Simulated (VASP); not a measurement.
# RbMnF3 (P4/mmm) in VASP: notebook

Runs on RbMnF3. Level: PBEsol. Tasks: single point.

Everything below comes from runs of VASP 6.6.1. Logs are shortened: lines on timing, memory, paths and dates and some standing lists are left out, and cuts for length are marked.

## (1) The cell of the first run

Symmetry: P4/mmm, No. 123, tetragonal system. Conventional cell: a = 4.176 Å, b = 4.176 Å, c = 4.413 Å, α = 90.00°, β = 90.00°, γ = 90.00°. Rb (site symmetry 4/mmm) has 12 F at 2.95 to 3.04 Å and 8 Mn at 3.69 Å within 3.9 Å. Mn (site symmetry 4/mmm) has 6 F at 2.09 to 2.21 Å within 2.8 Å. Within 2.8 Å of F (site symmetry mmm) lie 2 Mn at 2.09 Å. Within 3.1 Å of F (site symmetry 4/mmm) lie 2 Mn at 2.21 Å and 4 Rb at 2.95 Å and 8 F at 3.04 Å.

## (2) Single point, PBEsol, collinear spin, ferromagnetic start (uniaxial strain along a: +4.5 %)

Contents of INCAR:

```
  PREC = Accurate
  ENCUT = 520
  EDIFF = 1E-7
  ISMEAR = 0
  SIGMA = 0.02
  LREAL = F
  LASPH = T
  NELM = 150
  ALGO = Normal
  ISIF = 2
  LWAVE = F
  LCHARG = F
  ISPIN = 2
  MAGMOM = 0 4.58 0 0 0
  LORBIT = 11
  LMAXMIX = 4
  GGA = PS
  NBANDS = 34
```

Contents of KPOINTS:

```
regular mesh
0
Gamma
  6 6 6
```

Contents of POSCAR:

```
RbMnF3
1.0
    4.4133339056      0.0000000000      0.0000000000
    0.0000000000      4.1757740662      0.0000000000
    0.0000000000      0.0000000000      4.1757740662
Rb Mn F
1 1 3
Direct
    0.0000000000      0.0000000000      0.0000000000
    0.5000000000      0.5000000000      0.5000000000
    0.5000000000      0.0000000000      0.5000000000
    0.5000000000      0.5000000000      0.0000000000
    0.0000000000      0.5000000000      0.5000000000
```

Potentials or basis: VASP PAW PBE potentials, release 64 (Rb_sv, Mn_pv, F).

Launch:

```
> cat potpaw_PBE.64/Rb_sv/POTCAR potpaw_PBE.64/Mn_pv/POTCAR potpaw_PBE.64/F/POTCAR > POTCAR
> mpirun -np 1 vasp_std > vasp.out
```

OUTCAR:

```text
PREC = Accurate
   ENCUT = 520
   EDIFF = 1E-7
   ISMEAR = 0
   LREAL = F
   LASPH = T
   NELM = 150
   ISIF = 2
   ISPIN = 2
   LORBIT = 11
   GGA = PS

 ion  position               nearest neighbor table
   1  0.000  0.000  0.000-   5 2.95   5 2.95   5 2.95   5 2.95   4 3.04   4 3.04   3 3.04   3 3.04
                             3 3.04   4 3.04   3 3.04   4 3.04   2 3.69   2 3.69   2 3.69   2 3.69
   2  0.500  0.500  0.500-   3 2.09   4 2.09   4 2.09   3 2.09   5 2.21   5 2.21   1 3.69   1 3.69
                             1 3.69   1 3.69   1 3.69   1 3.69   1 3.69   1 3.69
   3  0.500  0.000  0.500-   2 2.09   2 2.09   1 3.04   1 3.04   1 3.04   1 3.04
   4  0.500  0.500  0.000-   2 2.09   2 2.09   1 3.04   1 3.04   1 3.04   1 3.04
   5  0.000  0.500  0.500-   2 2.21   2 2.21   1 2.95   1 2.95   1 2.95   1 2.95

  LATTYP: Found a simple tetragonal cell.
 ALAT       =     4.1757740662
 C/A-ratio  =     1.0568900126

  Lattice vectors:

 A1 = (   0.0000000000,   4.1757740662,   0.0000000000)
 A2 = (   0.0000000000,   0.0000000000,   4.1757740662)
 A3 = (   4.4133339056,   0.0000000000,   0.0000000000)

Analysis of symmetry for initial positions (statically):
=====================================================================
 Subroutine PRICEL returns:
 Original cell was already a primitive cell.

 Routine SETGRP: Setting up the symmetry group for a
 simple tetragonal supercell.

 Subroutine GETGRP returns: Found 16 space group operations
 (whereof 16 operations were pure point group operations)
 out of a pool of 16 trial point group operations.

The static configuration has the point symmetry D_4h.

Analysis of symmetry for dynamics (positions and initial velocities):
=====================================================================
 Subroutine PRICEL returns:
 Original cell was already a primitive cell.

 Routine SETGRP: Setting up the symmetry group for a
 simple tetragonal supercell.

 Subroutine GETGRP returns: Found 16 space group operations
 (whereof 16 operations were pure point group operations)
 out of a pool of 16 trial point group operations.

The dynamic configuration has the point symmetry D_4h.

Analysis of structural, dynamic, and magnetic symmetry:
=====================================================================
 Subroutine PRICEL returns:
 Original cell was already a primitive cell.

 Routine SETGRP: Setting up the symmetry group for a
 simple tetragonal supercell.

 Subroutine GETGRP returns: Found 16 space group operations
 (whereof 16 operations were pure point group operations)
 out of a pool of 16 trial point group operations.

The overall configuration has the point symmetry D_4h.

 Subroutine INISYM returns: Found 16 space group operations
 (whereof 16 operations are pure point group operations),
 and found     1 'primitive' translations

----------------------------------------------------------------------------------------

                                     Primitive cell

  volume of cell :      76.9557

  direct lattice vectors                    reciprocal lattice vectors
     4.413333906  0.000000000  0.000000000     0.226586073  0.000000000  0.000000000
     0.000000000  4.175774066  0.000000000     0.000000000  0.239476558  0.000000000
     0.000000000  0.000000000  4.175774066     0.000000000  0.000000000  0.239476558

  length of vectors
     4.413333906  4.175774066  4.175774066     0.226586073  0.239476558  0.239476558

  position of ions in fractional coordinates (direct lattice)
     0.000000000  0.000000000  0.000000000
     0.500000000  0.500000000  0.500000000
     0.500000000  0.000000000  0.500000000
     0.500000000  0.500000000  0.000000000
     0.000000000  0.500000000  0.500000000

  ion indices of the primitive-cell ions
   primitive index   ion index
                 1           1
                 2           2
                 3           3
                 4           4
                 5           5

----------------------------------------------------------------------------------------

 KPOINTS: regular mesh

[... 27 lines left out ...]
  0.500000  0.000000  0.000000      1.000000
  0.000000  0.166667  0.000000      4.000000
  0.166667  0.166667  0.000000      8.000000
[... 16 lines left out ...]
  0.333333  0.333333  0.166667     16.000000
  0.500000  0.333333  0.166667      8.000000
 [... further k-points ...]
   k-points           NKPTS =     40   k-points in BZ     NKDIM =     40   number of bands    NBANDS=     34
   number of dos      NEDOS =    301   number of ions     NIONS =      5
   total plane-waves  NPLWV =  36864
   dimension x,y,z NGX =    36 NGY =   32 NGZ =   32
   dimension x,y,z NGXF=    72 NGYF=   64 NGZF=   64
   ions per type =               1   1   3
   NGX,Y,Z   is equivalent  to a cutoff of  13.56, 12.74, 12.74 a.u.
   NGXF,Y,Z  is equivalent  to a cutoff of  27.12, 25.48, 25.48 a.u.
 SYSTEM =  unknown system
   PREC   = accura    normal or accurate (medium, high low for compatibility)
   ISTART =      0    job   : 0-new  1-cont  2-samecut
   ICHARG =      2    charge: 1-file 2-atom 10-const
   ISPIN  =      2    spin polarized calculation?
   LNONCOLLINEAR =      F non collinear calculations
   LSORBIT =      F    spin-orbit coupling
   LASPH  =      T    aspherical Exc in radial PAW
   ENCUT  =  520.0 eV  38.22 Ry    6.18 a.u.   8.21  7.76  7.76*2*pi/ulx,y,z
   NELM   =    150;   NELMIN=  2; NELMDL= -5     # of ELM steps
   EDIFF  = 0.1E-06   stopping-criterion for ELM
   LREAL  =      F    real-space projection
   EDIFFG = 0.1E-05   stopping-criterion for IOM
   NSW    =      0    number of steps for IOM
   IBRION =     -1    ionic relax: 0-MD 1-quasi-New 2-CG
   NFREE  =      0    steps in history (QN), initial steepest desc. (CG)
   ISIF   =      2    stress and relaxation
   ISYM   =      2    0-nonsym 1-usesym 2-fastsym
   POTIM  = 0.5000    time-step for ionic-motion
   TEBEG  =    0.0;   TEEND  =   0.0 temperature during run
   PSTRESS=    0.0 pullay stress
   NELECT =      43.0000    total number of electrons
   NUPDOWN=      -1.0000    fix difference up-down
   EMIN   =  10.00;   EMAX   =-10.00  energy-range for DOS
   EFERMI =   0.00;   METHOD = LEGACY
   ISMEAR =     0;   SIGMA  =   0.02  broadening in eV -4-tet -1-fermi 0-gaus
   EFERMI_NEDOS =   21; number of points for ismear=-14 and -15
   IALGO  =     38    algorithm
   IMIX   =      4    mixing-type and parameters
     AMIX     =   0.40;   BMIX     =  1.00
     AMIX_MAG =   1.60;   BMIX_MAG =  1.00
  volume/ion in A,a.u.               =      15.39       103.86
  Fermi-wavevector in a.u.,A,eV,Ry     =   1.348396  2.548099 24.737722  1.818171
  Thomas-Fermi vector in A             =   2.476068
   LORBIT       =     11    0 simple, 1 ext, 2 COOP (PROOUT), +10 PAW based schemes
   GGA     = PS    functional components
   LHFCALC =     F    Hartree Fock is set to
   AEXX    =    0.0000 exact exchange contribution
   IVDW    =     0    specifies the selected vdW correction
   LEPSILON=     F    determine dielectric tensor
   LRPA    =     F    only Hartree local field effects (RPA)
 spin polarized calculation
 Gauss-broadening in eV      SIGMA  =   0.02
  energy-cutoff  :      520.00
  volume of cell :       76.96
 maximum number of plane-waves:      2092
 NGX is ok and might be reduce to    36
   NGX = 17   NGY = 15   NGZ = 15

 number of electron      42.9999965 magnetization       5.0000009

 Free energy of the ion-electron system (eV)
  ---------------------------------------------------
  ext. energy  EPLUGINS =         0.00000000
  ---------------------------------------------------
  free energy    TOTEN  =       -29.11955744 eV

  energy without entropy =      -29.11955744  energy(sigma->0) =      -29.11955744

 E-fermi :   3.1180     XC(G=0):  -9.7575

 val. band max:        2.9901965488   @ k =   0.3333   0.5000   0.5000
 cond. band min:       4.1839511546   @ k =   0.0000   0.0000   0.0000
 fundamental gap:      1.1937546057
 Fermi energy:         3.1180158234

 spin component 1

 k-point     1 :       0.0000    0.0000    0.0000
  band No.  band energies     occupation
      1     -47.3551      1.00000
      2     -47.3138      1.00000
      3     -47.3138      1.00000
      4     -23.9261      1.00000
      5     -21.3922      1.00000
      6     -21.0907      1.00000
[... 853 lines left out ...]
     32      12.0838      0.00000
     33      13.0042      0.00000

 [... further k-points ...]

 spin component 2

 k-point     1 :       0.0000    0.0000    0.0000
  band No.  band energies     occupation
      1     -42.4744      1.00000
      2     -42.4252      1.00000
      3     -42.4252      1.00000
      4     -23.9224      1.00000
      5     -21.2316      1.00000
      6     -20.9346      1.00000
[... 853 lines left out ...]
     32      12.9798      0.00000
     33      13.5418      0.00000

 [... further k-points ...]

 [bands above 33 left out]

------------------------ aborting loop because EDIFF is reached ----------------------------------------

  FORCE on cell =-STRESS in cart. coord.  units (eV):
  Direction    XX          YY          ZZ          XY          YZ          ZX
  --------------------------------------------------------------------------------------
  -------------------------------------------------------------------------------------
  Total       -1.6344663     -0.0098024     -0.0098024      0.0000000      0.0000000      0.0000000
  in kB      -34.0287323     -0.2040807     -0.2040807      0.0000000      0.0000000      0.0000000
  external PRESSURE =     -11.4789646 kB  Pullay stress =       0.0000000 kB

 VOLUME and BASIS-vectors are now :
 -----------------------------------------------------------------------------
  energy-cutoff  :      520.00
  volume of cell :       76.96
      direct lattice vectors                 reciprocal lattice vectors
     4.413333906  0.000000000  0.000000000     0.226586073  0.000000000  0.000000000
     0.000000000  4.175774066  0.000000000     0.000000000  0.239476558  0.000000000
     0.000000000  0.000000000  4.175774066     0.000000000  0.000000000  0.239476558

 POSITION                                       TOTAL-FORCE (eV/Angst)
 -----------------------------------------------------------------------------------
      0.00000      0.00000      0.00000         0.000000      0.000000      0.000000
      2.20667      2.08789      2.08789         0.000000      0.000000      0.000000
      2.20667      0.00000      2.08789         0.000000      0.000000      0.000000
      2.20667      2.08789      0.00000         0.000000      0.000000      0.000000
      0.00000      2.08789      2.08789         0.000000      0.000000      0.000000
 -----------------------------------------------------------------------------------
    total drift:                                0.000000      0.000000      0.000000

  FREE ENERGIE OF THE ION-ELECTRON SYSTEM (eV)
  ---------------------------------------------------
  free  energy   TOTEN  =       -29.1195574428 eV

  energy  without entropy=      -29.1195574428  energy(sigma->0) =      -29.11955744

 total charge

# of ion       s       p       d       tot
------------------------------------------
    1        1.935   5.358   0.022   7.315
    2        0.173   6.155   4.951  11.279
    3        1.731   4.349   0.000   6.079
    4        1.731   4.349   0.000   6.079
    5        1.731   4.333   0.000   6.064
--------------------------------------------------
tot          7.301  24.543   4.973  36.817

 magnetization (x)

# of ion       s       p       d       tot
------------------------------------------
    1       -0.000   0.000   0.000   0.001
    2        0.028   0.024   4.514   4.566
    3        0.006   0.060   0.000   0.066
    4        0.006   0.060   0.000   0.066
    5        0.006   0.053   0.000   0.059
--------------------------------------------------
tot          0.046   0.198   4.515   4.758
```

Run time: 2.6 min. Hardware: 1 thread of Intel Xeon Platinum 8259CL at 2.50GHz (Skylake/Cascade Lake), shared host; peak memory 0.31 GiB.

Results:

| Item | Value |
| --- | --- |
| Free energy | -29.1196 eV |
| Pressure | -1.1 GPa |
| Band gap on the k mesh | 1.19 eV (least direct gap 1.90 eV) |
| Net moment | 5.00 μB per cell |
| Site moments | Rb +0.00; Mn +4.57; F +0.07, +0.06 (each value once) μB |
| Valence electrons inside the program's atomic spheres | Rb 7.32; Mn 11.28; F 6.08, 6.06 (each value once) |

Stress tensor (GPa, compression positive):
```
-3.40  0.00  0.00
 0.00 -0.02  0.00
 0.00  0.00 -0.02
```

Levels at points of the mesh, in eV from the valence-band top:
Spin up:
```
           k point  band 22  band 23  band 24  band 25  band 26  band 27
(0.00, 0.00, 0.00)    -2.85    -2.36    -2.18     1.19     4.77     4.99
(0.50, 0.00, 0.00)    -2.43    -2.18    -1.41     3.98     4.28     5.58
(0.00, 0.50, 0.00)    -2.25    -2.23    -1.24     4.37     4.47     5.94
(0.50, 0.50, 0.00)    -2.07    -1.83    -0.35     4.74     6.20     6.61
(0.00, 0.50, 0.50)    -2.03    -1.93     0.00     4.98     6.42     6.91
(0.50, 0.50, 0.50)    -1.91    -0.48     0.00     4.67     4.71     4.71
```
Spin down:
```tsv
k point	band 17	band 18	band 19	band 20	band 21	band 22
(0.00, 0.00, 0.00)	-4.87	-4.79	-4.79	1.36	1.36	1.40
(0.50, 0.00, 0.00)	-5.15	-5.04	-5.04	1.45	1.77	1.77
(0.00, 0.50, 0.00)	-5.23	-5.07	-4.99	1.44	1.92	1.93
(0.50, 0.50, 0.00)	-5.32	-5.30	-4.64	1.76	1.91	2.15
(0.00, 0.50, 0.50)	-4.92	-4.92	-4.68	1.90	1.90	2.14
(0.50, 0.50, 0.50)	-4.67	-4.59	-4.59	2.17	2.17	2.30
```

Caveat: the cell differs from its parent crystal (uniaxial strain along a: +4.5 %); the PAW data sets were made with another functional, which shifts forces and pressure a little; a cell with one magnetic atom can't hold antiferromagnetic order, which such compounds often take.

## (3) Single point, PBEsol, collinear spin, ferromagnetic start

This run uses another cell than the first one, of 14.79 Å³/atom.

Contents of INCAR:

```
PREC = Accurate ; ENCUT = 520
EDIFF = 1E-7 ; ISMEAR = 0
SIGMA = 0.02 ; LREAL = F
LASPH = T ; NELM = 150
ALGO = Normal ; ISIF = 2
LWAVE = F ; LCHARG = F
ISPIN = 2 ; MAGMOM = 0 4.46 0 0 0
LORBIT = 11 ; LMAXMIX = 4
GGA = PS ; NBANDS = 34
```

Contents of KPOINTS:

```
Automatic mesh
0
Gamma
  6 6 6
```

POSCAR, as its differences from that of step 2:

```diff
@@ -2,5 +2,5 @@
 1.0
-    4.4133339056      0.0000000000      0.0000000000
-    0.0000000000      4.1757740662      0.0000000000
-    0.0000000000      0.0000000000      4.1757740662
+    4.0332381625      0.0000000000      0.0000000000
+    0.0000000000      4.2820648112      0.0000000000
+    0.0000000000      0.0000000000      4.2820648112
 Rb Mn F
```

Potentials or basis: VASP PAW PBE potentials, release 64 (Rb_sv, Mn_pv, F).

Launch:

```
> cat potpaw_PBE.64/Rb_sv/POTCAR potpaw_PBE.64/Mn_pv/POTCAR potpaw_PBE.64/F/POTCAR > POTCAR
> mpirun -np 1 vasp_std > vasp.out
```

Wall time 3.9 min (1 thread of Intel Xeon 8259CL, shared host); peak memory 0.3 GiB.

Results (log left out):

```
Free energy                                           : -29.0999 eV
Pressure                                              : 1.7 GPa
Band gap on the k mesh                                : 1.13 eV (least direct gap 1.77 eV)
Net moment                                            : 5.00 μB per cell
Site moments                                          : Rb +0.00; Mn +4.56; F +0.07 μB
Valence electrons inside the program's atomic spheres : Rb 7.32; Mn 11.32; F 6.08, 6.10 (each value once)
```

Stress tensor (GPa, compression positive):
```
 5.22  0.00  0.00
 0.00 -0.01  0.00
 0.00  0.00 -0.01
```

Levels at points of the mesh, in eV from the valence-band top:
Spin up:
```tsv
k point	band 20	band 21	band 22	band 23	band 24	band 25	band 26	band 27	band 28	band 29
(0.00, 0.00, 0.00)	-3.07	-3.04	-3.04	-2.48	-2.29	1.13	4.46	4.72	7.30	7.62
(0.50, 0.00, 0.00)	-3.04	-2.47	-2.28	-2.28	-1.26	4.45	4.63	5.87	7.16	7.16
(0.00, 0.50, 0.00)	-3.02	-2.52	-2.51	-2.34	-1.39	4.16	4.22	5.43	6.92	7.61
(0.50, 0.50, 0.00)	-2.52	-2.28	-2.07	-2.06	-0.13	4.85	6.23	6.79	6.92	7.63
(0.00, 0.50, 0.50)	-2.50	-2.50	-2.25	-1.80	-0.52	4.58	5.92	6.63	6.63	8.21
(0.50, 0.50, 0.50)	-2.23	-2.05	-2.05	-0.51	0.00	4.49	4.49	4.53	7.70	8.42
```
Spin down:
| k point | band 15 | band 16 | band 17 | band 18 | band 19 | band 20 | band 21 | band 22 | band 23 | band 24 |
| --- | --- | --- | --- | --- | --- | --- | --- | --- | --- | --- |
| (0.00, 0.00, 0.00) | -5.59 | -5.36 | -5.17 | -5.17 | -5.16 | 1.14 | 1.18 | 1.18 | 1.67 | 1.90 |
| (0.50, 0.00, 0.00) | -6.06 | -5.98 | -5.63 | -5.38 | -5.38 | 1.24 | 1.86 | 1.86 | 1.95 | 2.57 |
| (0.00, 0.50, 0.00) | -5.69 | -5.54 | -5.53 | -5.52 | -5.41 | 1.24 | 1.66 | 1.66 | 2.03 | 2.63 |
| (0.50, 0.50, 0.00) | -6.28 | -5.85 | -5.39 | -5.38 | -5.02 | 1.64 | 1.83 | 2.11 | 2.13 | 3.73 |
| (0.00, 0.50, 0.50) | -5.86 | -5.86 | -5.77 | -5.77 | -4.97 | 1.64 | 1.64 | 1.96 | 2.43 | 3.41 |
| (0.50, 0.50, 0.50) | -6.38 | -5.91 | -4.97 | -4.97 | -4.94 | 1.99 | 2.15 | 2.15 | 3.41 | 3.87 |

Caveat: the stress differs along the axes, from -0 to 5 GPa; the PAW data sets were made with another functional, which shifts forces and pressure a little; a cell with one magnetic atom can't hold antiferromagnetic order, which such compounds often take. A k mesh can miss the band edges.

[end of part 1 of 2]
